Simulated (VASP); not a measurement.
Computed with revTPSS meta-GGA, VASP's PBE PAW potentials (set 64) (plane waves; VASP). For the first row: Numerical set-up: 520 eV cut-off, 16×16×16 Γ-centred mesh, first-order Methfessel-Paxton smearing of 0.10 eV, potentials Al.

```json
[
 {"system": "Al (fcc)", "energy (eV/atom)": "-5.3095"},
 {"system": "Al atom", "energy (eV/atom)": "-1.7311"}
]
```

Atoms are spin-polarised in a large box without symmetry, with the spin fixed by Hund's rule, and may not be in the lowest state of each functional; no zero-point energy is added.

The cohesive energy of Al at this level, the free atom's energy less the crystal's energy per atom, is -1.7311 − (-5.3095) = 3.578 eV/atom. Measured: 3.430 eV/atom at 0 K (as given by Daniel Mejia-Rodriguez et al., Physical Review B (2018), arXiv:1807.09216; static lattice: zero-point vibration energy added).

The compound is Al in the fcc structure.
